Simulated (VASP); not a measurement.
# B16P16H (a cell with a defect) in VASP: a series of runs

B16P16H (a cell with a defect) is run at these levels: r2SCAN; tasks: single point.

Everything below comes from runs of VASP 6.6.1. Logs are shortened: lines on timing, memory, paths and dates and some standing lists are left out, and cuts for length are marked.

## Step 1: The cell of the first run

The cell holds a defect, 33 atoms: a = 7.878 Å, b = 7.878 Å, c = 7.878 Å, α = 109.47°, β = 109.47°, γ = 109.47°.

## Step 2: Single point, r2SCAN

File POSCAR:

```
B16P16H
1.0
   -4.5480984000      4.5480984000     -4.5480984000
    4.5480984000      4.5480984000      4.5480984000
    4.5480984000     -4.5480984000     -4.5480984000
B P H
16 16 1
Direct
    0.0003366000      0.0004910000      0.0004209000
    0.0007777600      0.2502823800      0.7510972300
    0.0007770600      0.5007152000      0.5006480600
    0.0003435900      0.7500647200      0.2508722900
    0.2501179200     -0.0005905200      0.7499977800
    0.2512094700      0.2502845300      0.5006506900
    0.2501156400      0.4996167500      0.2497758700
    0.2569822300      0.7500728400      0.0004391100
    0.5005531100      0.0004916800      0.5002024000
    0.5005519000      0.2498559000      0.2508759000
    0.5005588900      0.5064793400      0.0004348400
    0.5005630800      0.7500703100      0.7568467300
    0.7441678100     -0.0063352800      0.2440378600
    0.7509917100      0.2498405300      0.0004297300
    0.7499034300      0.4996253300      0.7499938500
    0.7509925800      0.7500627900      0.5002098400
    0.0005517200      0.0000569800      0.7504291500
    0.0015274400      0.2510323900      0.5014126500
    0.0005553200      0.5000560000      0.2504314200
   -0.0004071600      0.7500593200      0.0004337300
    0.2505583000      0.0000585000      0.5004339900
    0.2505462800      0.2500567400      0.2504285900
    0.2501464300      0.4996490400      0.0004409100
    0.2501435100      0.7500659500      0.7500236300
    0.5005668500      0.0004875500      0.2508438600
    0.5005609000      0.2490961800      0.0004406800
    0.5005605600      0.4996521000      0.7500259200
    0.5005538500      0.7500556700      0.4994642800
    0.7509757100      0.0004751300      0.0004388400
    0.7505526700      0.2500545900      0.7504307500
    0.7505611000      0.5000654900      0.5004382000
    0.7509704600      0.7500576600      0.2508414300
    0.5005252300      0.7500263400      0.0004265400
```

File INCAR.step1:

```
SYSTEM = B16P16H
PREC     = Accurate       ! precision mode
ENCUT    = 460            ! plane-wave cutoff, eV
ISMEAR   = -1             ! smearing method
SIGMA    = 0.01           ! smearing width, eV
LREAL    = Auto         
LASPH    = .TRUE.         ! aspherical terms in the spheres
NELM     = 120            ! most SCF steps
NELECT   = 130.0        
NBANDS   = 86             ! bands
GGA      = PE             ! functional
ALGO     = Normal         ! electronic algorithm
EDIFF    = 1E-5           ! SCF threshold, eV
LWAVE    = .TRUE.         ! write WAVECAR
LCHARG   = .FALSE.        ! write CHGCAR
GGA_COMPAT= .FALSE.
```

File INCAR.step2:

```
SYSTEM = B16P16H
PREC     = Accurate       ! precision mode
ENCUT    = 460            ! plane-wave cutoff, eV
EDIFF    = 1E-6           ! SCF threshold, eV
ISMEAR   = -1             ! smearing method
SIGMA    = 0.01           ! smearing width, eV
LREAL    = Auto         
LASPH    = .TRUE.         ! aspherical terms in the spheres
NELM     = 120            ! most SCF steps
ALGO     = Normal         ! electronic algorithm
ISIF     = 2              ! what is computed and relaxed
LWAVE    = .FALSE.        ! write WAVECAR
LCHARG   = .FALSE.        ! write CHGCAR
METAGGA  = R2SCAN         ! meta-GGA
LMIXTAU  = .TRUE.       
NELECT   = 130.0        
NBANDS   = 86             ! bands
ISTART   = 1            
GGA_COMPAT= .FALSE.
```

File KPOINTS:

```
Automatic mesh
0
Gamma
  1 1 1
  0.25 0.25 0.25
```

Potentials or basis: VASP PAW PBE potentials, release 64 (B, P, H).

Started as:

```sh
> cat potpaw_PBE.64/B/POTCAR potpaw_PBE.64/P/POTCAR potpaw_PBE.64/H/POTCAR > POTCAR
> cp INCAR.step1 INCAR
> mpirun -np 1 vasp_std > vasp.out
> cp INCAR.step2 INCAR
> mpirun -np 1 vasp_std > vasp.out
```

OUTCAR:

```text
SYSTEM = B16P16H
   PREC = Accurate
   ENCUT = 460
   EDIFF = 1E-6
   ISMEAR = -1
   LREAL = Auto
   LASPH = .TRUE.
   NELM = 120
   ISIF = 2
   METAGGA = R2SCAN
   NELECT = 130.0
   ISTART = 1

 ion  position               nearest neighbor table
   1  0.000  0.000  0.000-  29 1.96  17 1.97  22 1.97  20 1.97
   2  0.001  0.250  0.751-  23 1.96  30 1.97  17 1.97  18 1.97
   3  0.001  0.501  0.501-  24 1.96  19 1.97  31 1.97  18 1.97
   4  0.000  0.750  0.251-  32 1.96  21 1.97  19 1.97  20 1.97
   5  0.250  0.999  0.750-  24 1.96  17 1.97  21 1.97  26 1.97
   6  0.251  0.250  0.501-  27 1.96  22 1.97  21 1.97  18 1.97
[... 24 lines left out ...]
  31  0.751  0.500  0.500-  15 1.97  10 1.97   3 1.97  16 1.97
  32  0.751  0.750  0.251-  11 1.96  13 1.96  16 1.96   4 1.96
  33  0.501  0.750  0.000-

  LATTYP: Found a body centered cubic cell.
 ALAT       =     9.0961968000

  Lattice vectors:

 A1 = (  -4.5480984000,   4.5480984000,  -4.5480984000)
 A2 = (   4.5480984000,   4.5480984000,   4.5480984000)
 A3 = (   4.5480984000,  -4.5480984000,  -4.5480984000)

Analysis of symmetry for initial positions (statically):
=====================================================================
 Subroutine PRICEL returns:
 Original cell was already a primitive cell.

 Routine SETGRP: Setting up the symmetry group for a
 body centered cubic supercell.

 Subroutine GETGRP returns: Found  1 space group operations
 (whereof  1 operations were pure point group operations)
 out of a pool of 48 trial point group operations.

The static configuration has the point symmetry C_1 .

Analysis of symmetry for dynamics (positions and initial velocities):
=====================================================================
 Subroutine PRICEL returns:
 Original cell was already a primitive cell.

 Routine SETGRP: Setting up the symmetry group for a
 body centered cubic supercell.

 Subroutine GETGRP returns: Found  1 space group operations
 (whereof  1 operations were pure point group operations)
 out of a pool of 48 trial point group operations.

The dynamic configuration has the point symmetry C_1 .

 Subroutine INISYM returns: Found  1 space group operations
 (whereof  1 operations are pure point group operations),
 and found     1 'primitive' translations

----------------------------------------------------------------------------------------

                                     Primitive cell

  volume of cell :     376.3133

  direct lattice vectors                    reciprocal lattice vectors
    -4.548098400  4.548098400 -4.548098400     0.000000000  0.109936056 -0.109936056
     4.548098400  4.548098400  4.548098400     0.109936056  0.109936056  0.000000000
     4.548098400 -4.548098400 -4.548098400     0.109936056  0.000000000 -0.109936056

  length of vectors
     7.877537507  7.877537507  7.877537507     0.155473061  0.155473061  0.155473061

  position of ions in fractional coordinates (direct lattice)
     0.000336600  0.000491000  0.000420900
     0.000777760  0.250282380  0.751097230
     0.000777060  0.500715200  0.500648060
     0.000343590  0.750064720  0.250872290
     0.250117920  0.999409480  0.749997780
     0.251209470  0.250284530  0.500650690
[... 25 lines left out ...]
     0.750970460  0.750057660  0.250841430
     0.500525230  0.750026340  0.000426540

  ion indices of the primitive-cell ions
   primitive index   ion index
                 1           1
                 2           2
                 3           3
                 4           4
                 5           5
                 6           6
[... 25 lines left out ...]
                32          32
                33          33

----------------------------------------------------------------------------------------

 KPOINTS: Automatic mesh

Automatic generation of k-mesh.
 Grid dimensions read from file:
 generate k-points for:    1    1    1

 Generating k-lattice:

  Cartesian coordinates                     Fractional coordinates (reciprocal lattice)
     0.000000000  0.109936056 -0.109936056     1.000000000  0.000000000  0.000000000
     0.109936056  0.109936056  0.000000000     0.000000000  1.000000000  0.000000000
     0.109936056  0.000000000 -0.109936056     0.000000000  0.000000000  1.000000000

  Length of vectors
     0.155473061  0.155473061  0.155473061

  Shift w.r.t. Gamma in fractional coordinates (k-lattice)
     0.250000000  0.250000000  0.250000000

 Subroutine IBZKPT returns following result:
 ===========================================

 Found      1 irreducible k-points:

 Following reciprocal coordinates:
            Coordinates               Weight
  0.250000  0.250000  0.250000      2.000000
   k-points           NKPTS =      1   k-points in BZ     NKDIM =      1   number of bands    NBANDS=     86
   number of dos      NEDOS =    301   number of ions     NIONS =     33
   total plane-waves  NPLWV = 175616
   dimension x,y,z NGX =    56 NGY =   56 NGZ =   56
   dimension x,y,z NGXF=   112 NGYF=  112 NGZF=  112
   ions per type =              16  16   1
   NGX,Y,Z   is equivalent  to a cutoff of  11.82, 11.82, 11.82 a.u.
   NGXF,Y,Z  is equivalent  to a cutoff of  23.64, 23.64, 23.64 a.u.
 SYSTEM =  B16P16H
   PREC   = accura    normal or accurate (medium, high low for compatibility)
   ISTART =      1    job   : 0-new  1-cont  2-samecut
   ICHARG =      0    charge: 1-file 2-atom 10-const
   ISPIN  =      1    spin polarized calculation?
   LNONCOLLINEAR =      F non collinear calculations
   LSORBIT =      F    spin-orbit coupling
   LASPH  =      T    aspherical Exc in radial PAW
   ENCUT  =  460.0 eV  33.81 Ry    5.81 a.u.  13.78 13.78 13.78*2*pi/ulx,y,z
   NELM   =    120;   NELMIN=  2; NELMDL=  0     # of ELM steps
   EDIFF  = 0.1E-05   stopping-criterion for ELM
   LREAL  =      T    real-space projection
   EDIFFG = 0.1E-04   stopping-criterion for IOM
   NSW    =      0    number of steps for IOM
   IBRION =     -1    ionic relax: 0-MD 1-quasi-New 2-CG
   NFREE  =      0    steps in history (QN), initial steepest desc. (CG)
   ISIF   =      2    stress and relaxation
   ISYM   =      2    0-nonsym 1-usesym 2-fastsym
   POTIM  = 0.5000    time-step for ionic-motion
   TEBEG  =    0.0;   TEEND  =   0.0 temperature during run
   PSTRESS=    0.0 pullay stress
   NELECT =     130.0000    total number of electrons
   NUPDOWN=      -1.0000    fix difference up-down
   EMIN   =  10.00;   EMAX   =-10.00  energy-range for DOS
   EFERMI =   0.00;   METHOD = LEGACY
   ISMEAR =    -1;   SIGMA  =   0.01  broadening in eV -4-tet -1-fermi 0-gaus
   EFERMI_NEDOS =   21; number of points for ismear=-14 and -15
   IALGO  =     38    algorithm
   IMIX   =      4    mixing-type and parameters
     AMIX     =   0.40;   BMIX     =  1.00
     AMIX_MAG =   1.60;   BMIX_MAG =  1.00
  volume/ion in A,a.u.               =      11.40        76.95
  Fermi-wavevector in a.u.,A,eV,Ry     =   1.148699  2.170726 17.953003  1.319509
  Thomas-Fermi vector in A             =   2.285372
   LORBIT       =      0    0 simple, 1 ext, 2 COOP (PROOUT), +10 PAW based schemes
   METAGGA = R2SCAN    functional components
   LHFCALC =     F    Hartree Fock is set to
   AEXX    =    0.0000 exact exchange contribution
   IVDW    =     0    specifies the selected vdW correction
   LEPSILON=     F    determine dielectric tensor
   LRPA    =     F    only Hartree local field effects (RPA)
 non-spin polarized calculation
  energy-cutoff  :      460.00
  volume of cell :      376.31
 maximum number of plane-waves:      8472
 NGX is ok and might be reduce to    56
   NGX = 27   NGY = 27   NGZ = 27

 number of electron     130.0000026 magnetization

 Free energy of the ion-electron system (eV)
  ---------------------------------------------------
  ext. energy  EPLUGINS =         0.00000000
  ---------------------------------------------------
  free energy    TOTEN  =      -267.14086194 eV

  energy without entropy =     -267.14086194  energy(sigma->0) =     -267.14086194

 E-fermi :   8.1630     XC(G=0): -11.5454

 val. band max:        7.8862941978   @ k =   0.2500   0.2500   0.2500
 cond. band min:      10.0672443173   @ k =   0.2500   0.2500   0.2500
 fundamental gap:      2.1809501194
 Fermi energy:         8.1630182192

 k-point     1 :       0.2500    0.2500    0.2500
  band No.  band energies     occupation
      1      -7.8710      2.00000
      2      -7.7300      2.00000
      3      -7.7300      2.00000
      4      -7.7299      2.00000
      5      -5.1144      2.00000
      6      -5.0334      2.00000
[... 69 lines left out ...]
     76      10.2012      0.00000
     77      11.4021      0.00000
 [bands above 77 left out]

------------------------ aborting loop because EDIFF is reached ----------------------------------------

  FORCE on cell =-STRESS in cart. coord.  units (eV):
  Direction    XX          YY          ZZ          XY          YZ          ZX
  --------------------------------------------------------------------------------------
  -------------------------------------------------------------------------------------
  Total       10.6827383     10.6753136     10.6771700      0.0109005      0.0014222     -0.0026662
  in kB       45.4824260     45.4508149     45.4587187      0.0464095      0.0060551     -0.0113515
  external PRESSURE =      45.4639866 kB  Pullay stress =       0.0000000 kB

 VOLUME and BASIS-vectors are now :
 -----------------------------------------------------------------------------
  energy-cutoff  :      460.00
  volume of cell :      376.31
      direct lattice vectors                 reciprocal lattice vectors
    -4.548098400  4.548098400 -4.548098400     0.000000000  0.109936056 -0.109936056
     4.548098400  4.548098400  4.548098400     0.109936056  0.109936056  0.000000000
     4.548098400 -4.548098400 -4.548098400     0.109936056  0.000000000 -0.109936056

 POSITION                                       TOTAL-FORCE (eV/Angst)
 -----------------------------------------------------------------------------------
      0.00262      0.00185     -0.00121         0.004563     -0.004584      0.004849
      4.55084     -2.27422     -2.28129         0.003763      0.003092     -0.002217
      4.55076      0.00384     -0.00323         0.004453      0.003143     -0.002153
      4.55080      2.27194      2.26881         0.003314     -0.004446      0.004934
      6.81892      2.27191     -0.00321        -0.003822     -0.003670     -0.002308
      2.27280      0.00384     -2.28122         0.003158      0.002905     -0.003199
[... 25 lines left out ...]
      1.13670      5.68597     -1.14500         0.001488      0.000811     -0.001768
      1.13670      5.68569      1.13282         0.000240      0.000097      0.002805
 -----------------------------------------------------------------------------------
    total drift:                               -0.005633      0.010564     -0.085931

  FREE ENERGIE OF THE ION-ELECTRON SYSTEM (eV)
  ---------------------------------------------------
  free  energy   TOTEN  =      -267.1408619447 eV

  energy  without entropy=     -267.1408619447  energy(sigma->0) =     -267.14086194
```

Wall time 3.4 min (1 thread of Intel Xeon Platinum 8375C at 2.90GHz (Ice Lake), shared host); peak memory 0.46 GiB.

Results:

```
Free energy   : -267.1409 eV
Largest force : 0.036 eV/Å
```

Forces on the atoms (eV/Å):
```
B    0.005 -0.005  0.005
B    0.004  0.003 -0.002
B    0.004  0.003 -0.002
B    0.003 -0.004  0.005
B   -0.004 -0.004 -0.002
B    0.003  0.003 -0.003
B   -0.003  0.003  0.006
B   -0.002  0.000  0.002
B   -0.003  0.003  0.005
B   -0.004 -0.004 -0.003
B    0.001  0.000  0.004
B    0.001 -0.002  0.002
B    0.000 -0.002  0.004
B   -0.003 -0.004 -0.003
B    0.004 -0.004  0.005
B   -0.004  0.003  0.005
P    0.000  0.000 -0.005
P    0.017  0.020 -0.017
P    0.000  0.001 -0.004
P    0.021 -0.022  0.020
P    0.000  0.001 -0.004
P    0.000  0.000 -0.005
P    0.000 -0.004 -0.002
P   -0.004  0.007 -0.001
P    0.005 -0.001 -0.002
P   -0.020 -0.019 -0.016
P   -0.004  0.001  0.000
P   -0.019  0.019  0.020
P    0.000  0.004  0.000
P    0.000  0.000 -0.004
P    0.000  0.000 -0.004
P    0.001  0.001 -0.002
H    0.000  0.000  0.003
```

Levels at points of the mesh, in eV from the Fermi level:
```tsv
k point	band 62	band 63	band 64	band 65	band 66	band 67	band 68	band 69
(0.25, 0.25, 0.25)	-1.94	-1.94	-1.94	-0.28	1.90	1.90	1.90	1.92
```

Caveat: the k points lie up to 0.98 Å⁻¹ apart; the cell carries a net charge on a neutralising background, which shifts energy and pressure; the cell is charged against a uniform background, so pressure and absolute levels hang on convention; the PAW data sets were made with another functional, which shifts forces and pressure a little.

## Step 3: Single point, r2SCAN

File POSCAR:

```
B16P16H
1.0
   -4.5480984000      4.5480984000     -4.5480984000
    4.5480984000      4.5480984000      4.5480984000
    4.5480984000     -4.5480984000     -4.5480984000
B P H
16 16 1
Direct
    0.0007581700      0.0003458100      0.0009810200
    0.0007635700      0.2507846800      0.7505673600
    0.0003436600      0.5001406800      0.5007868600
    0.0003455900      0.7505869400      0.2503603200
    0.2511997500      0.0003444800      0.7505611500
    0.2501427300      0.2497326200      0.4997328300
    0.2569899800      0.5001381500      0.2503545600
    0.2501353300      0.7495108000     -0.0000633300
    0.5005543000     -0.0000694400      0.5007780500
    0.5005530600      0.2566027900      0.2503561500
    0.5005431500      0.5001298000      0.0068346700
    0.5005544500      0.7505764900      0.7501547900
    0.7510066300     -0.0000619600      0.2503612800
    0.7499222500      0.2497168200     -0.0000674900
    0.7509988800      0.5001403400      0.7501471800
    0.7440645500      0.7436573100      0.4938661700
    0.0014772500      0.0010659800      0.7512724400
    0.0005581600      0.2501477900      0.5003602900
   -0.0003779700      0.5001494400      0.2503617100
    0.0005568400      0.7501428700      0.0003534800
    0.2505592000      0.0001473600      0.5003555300
    0.2501158500      0.2497126400      0.2503506000
    0.2501122500      0.5001358400     -0.0000709100
    0.2505512800      0.7501371100      0.7503560500
    0.5005633900     -0.0007879900      0.2503535000
    0.5005501400      0.2496982400     -0.0000783300
    0.5005620600      0.5001496200      0.7494328800
    0.5005409800      0.7505651500      0.5007780000
    0.7505569800      0.0001427600      0.0003542300
    0.7505545700      0.2501401400      0.7503517700
    0.7509834700      0.5001403100      0.5007843500
    0.7509775200      0.7505702200      0.2503477500
    0.5005885000      0.5001468700      0.2503325000
```

File INCAR.step1:

```
PREC = Accurate
ENCUT = 460
ISMEAR = -1
SIGMA = 0.01
LREAL = Auto
LASPH = T
NELM = 120
NELECT = 130.0
NBANDS = 86
GGA = PE
ALGO = Normal
EDIFF = 1E-5
LWAVE = T
LCHARG = F
GGA_COMPAT = F
```

File INCAR.step2:

```
PREC = Accurate
ENCUT = 460
EDIFF = 1E-6
ISMEAR = -1
SIGMA = 0.01
LREAL = Auto
LASPH = T
NELM = 120
ALGO = Normal
ISIF = 2
LWAVE = F
LCHARG = F
METAGGA = R2SCAN
LMIXTAU = T
NELECT = 130.0
NBANDS = 86
ISTART = 1
GGA_COMPAT = F
```

KPOINTS is that of step 2.

Potentials or basis: VASP PAW PBE potentials, release 64 (B, P, H).

Started as:

```sh
> cat potpaw_PBE.64/B/POTCAR potpaw_PBE.64/P/POTCAR potpaw_PBE.64/H/POTCAR > POTCAR
> cp INCAR.step1 INCAR
> mpirun -np 1 vasp_std > vasp.out
> cp INCAR.step2 INCAR
> mpirun -np 1 vasp_std > vasp.out
```

Run time: 3.5 min. Hardware: 1 thread of Intel Xeon Platinum 8375C at 2.90GHz (Ice Lake), shared host; peak memory 0.46 GiB.

Results (log left out):

```yaml
Free_energy: -267.1408 eV
Largest_force: 0.039 eV/Å
```

Forces in eV/Å, atoms in the order of the input:
```
B    0.004  0.002 -0.003
B    0.003  0.003 -0.001
B    0.004 -0.005  0.004
B    0.003 -0.004  0.005
B    0.003  0.003 -0.002
B   -0.005  0.001  0.007
B    0.002 -0.003  0.004
B   -0.005 -0.005 -0.001
B   -0.003 -0.005 -0.003
B   -0.002 -0.003  0.000
B   -0.002  0.002  0.004
B   -0.004  0.004  0.006
B   -0.003 -0.004 -0.001
B    0.003 -0.005  0.006
B   -0.003  0.003  0.005
B    0.002  0.001  0.000
P    0.020  0.020 -0.019
P   -0.002  0.003 -0.006
P    0.024 -0.023  0.021
P   -0.001  0.002 -0.006
P   -0.001  0.002 -0.005
P    0.000 -0.003 -0.005
P   -0.001  0.009  0.004
P   -0.001  0.002 -0.005
P   -0.019 -0.021 -0.020
P   -0.002  0.000 -0.001
P   -0.021  0.019  0.020
P    0.003  0.000 -0.002
P   -0.001  0.003 -0.005
P   -0.001  0.002 -0.005
P    0.000 -0.001  0.001
P    0.000  0.001  0.000
H    0.000 -0.001  0.002
```

Levels at points of the mesh, in eV from the Fermi level:
| k point | band 63 | band 64 | band 65 | band 66 | band 67 | band 68 |
| --- | --- | --- | --- | --- | --- | --- |
| (0.25, 0.25, 0.25) | -1.97 | -1.97 | -0.31 | 1.87 | 1.87 | 1.87 |

Caveat: the k points lie up to 0.98 Å⁻¹ apart; the cell carries a net charge on a neutralising background, which shifts energy and pressure; the cell is charged against a uniform background, so pressure and absolute levels hang on convention; the PAW data sets were made with another functional, which shifts forces and pressure a little.
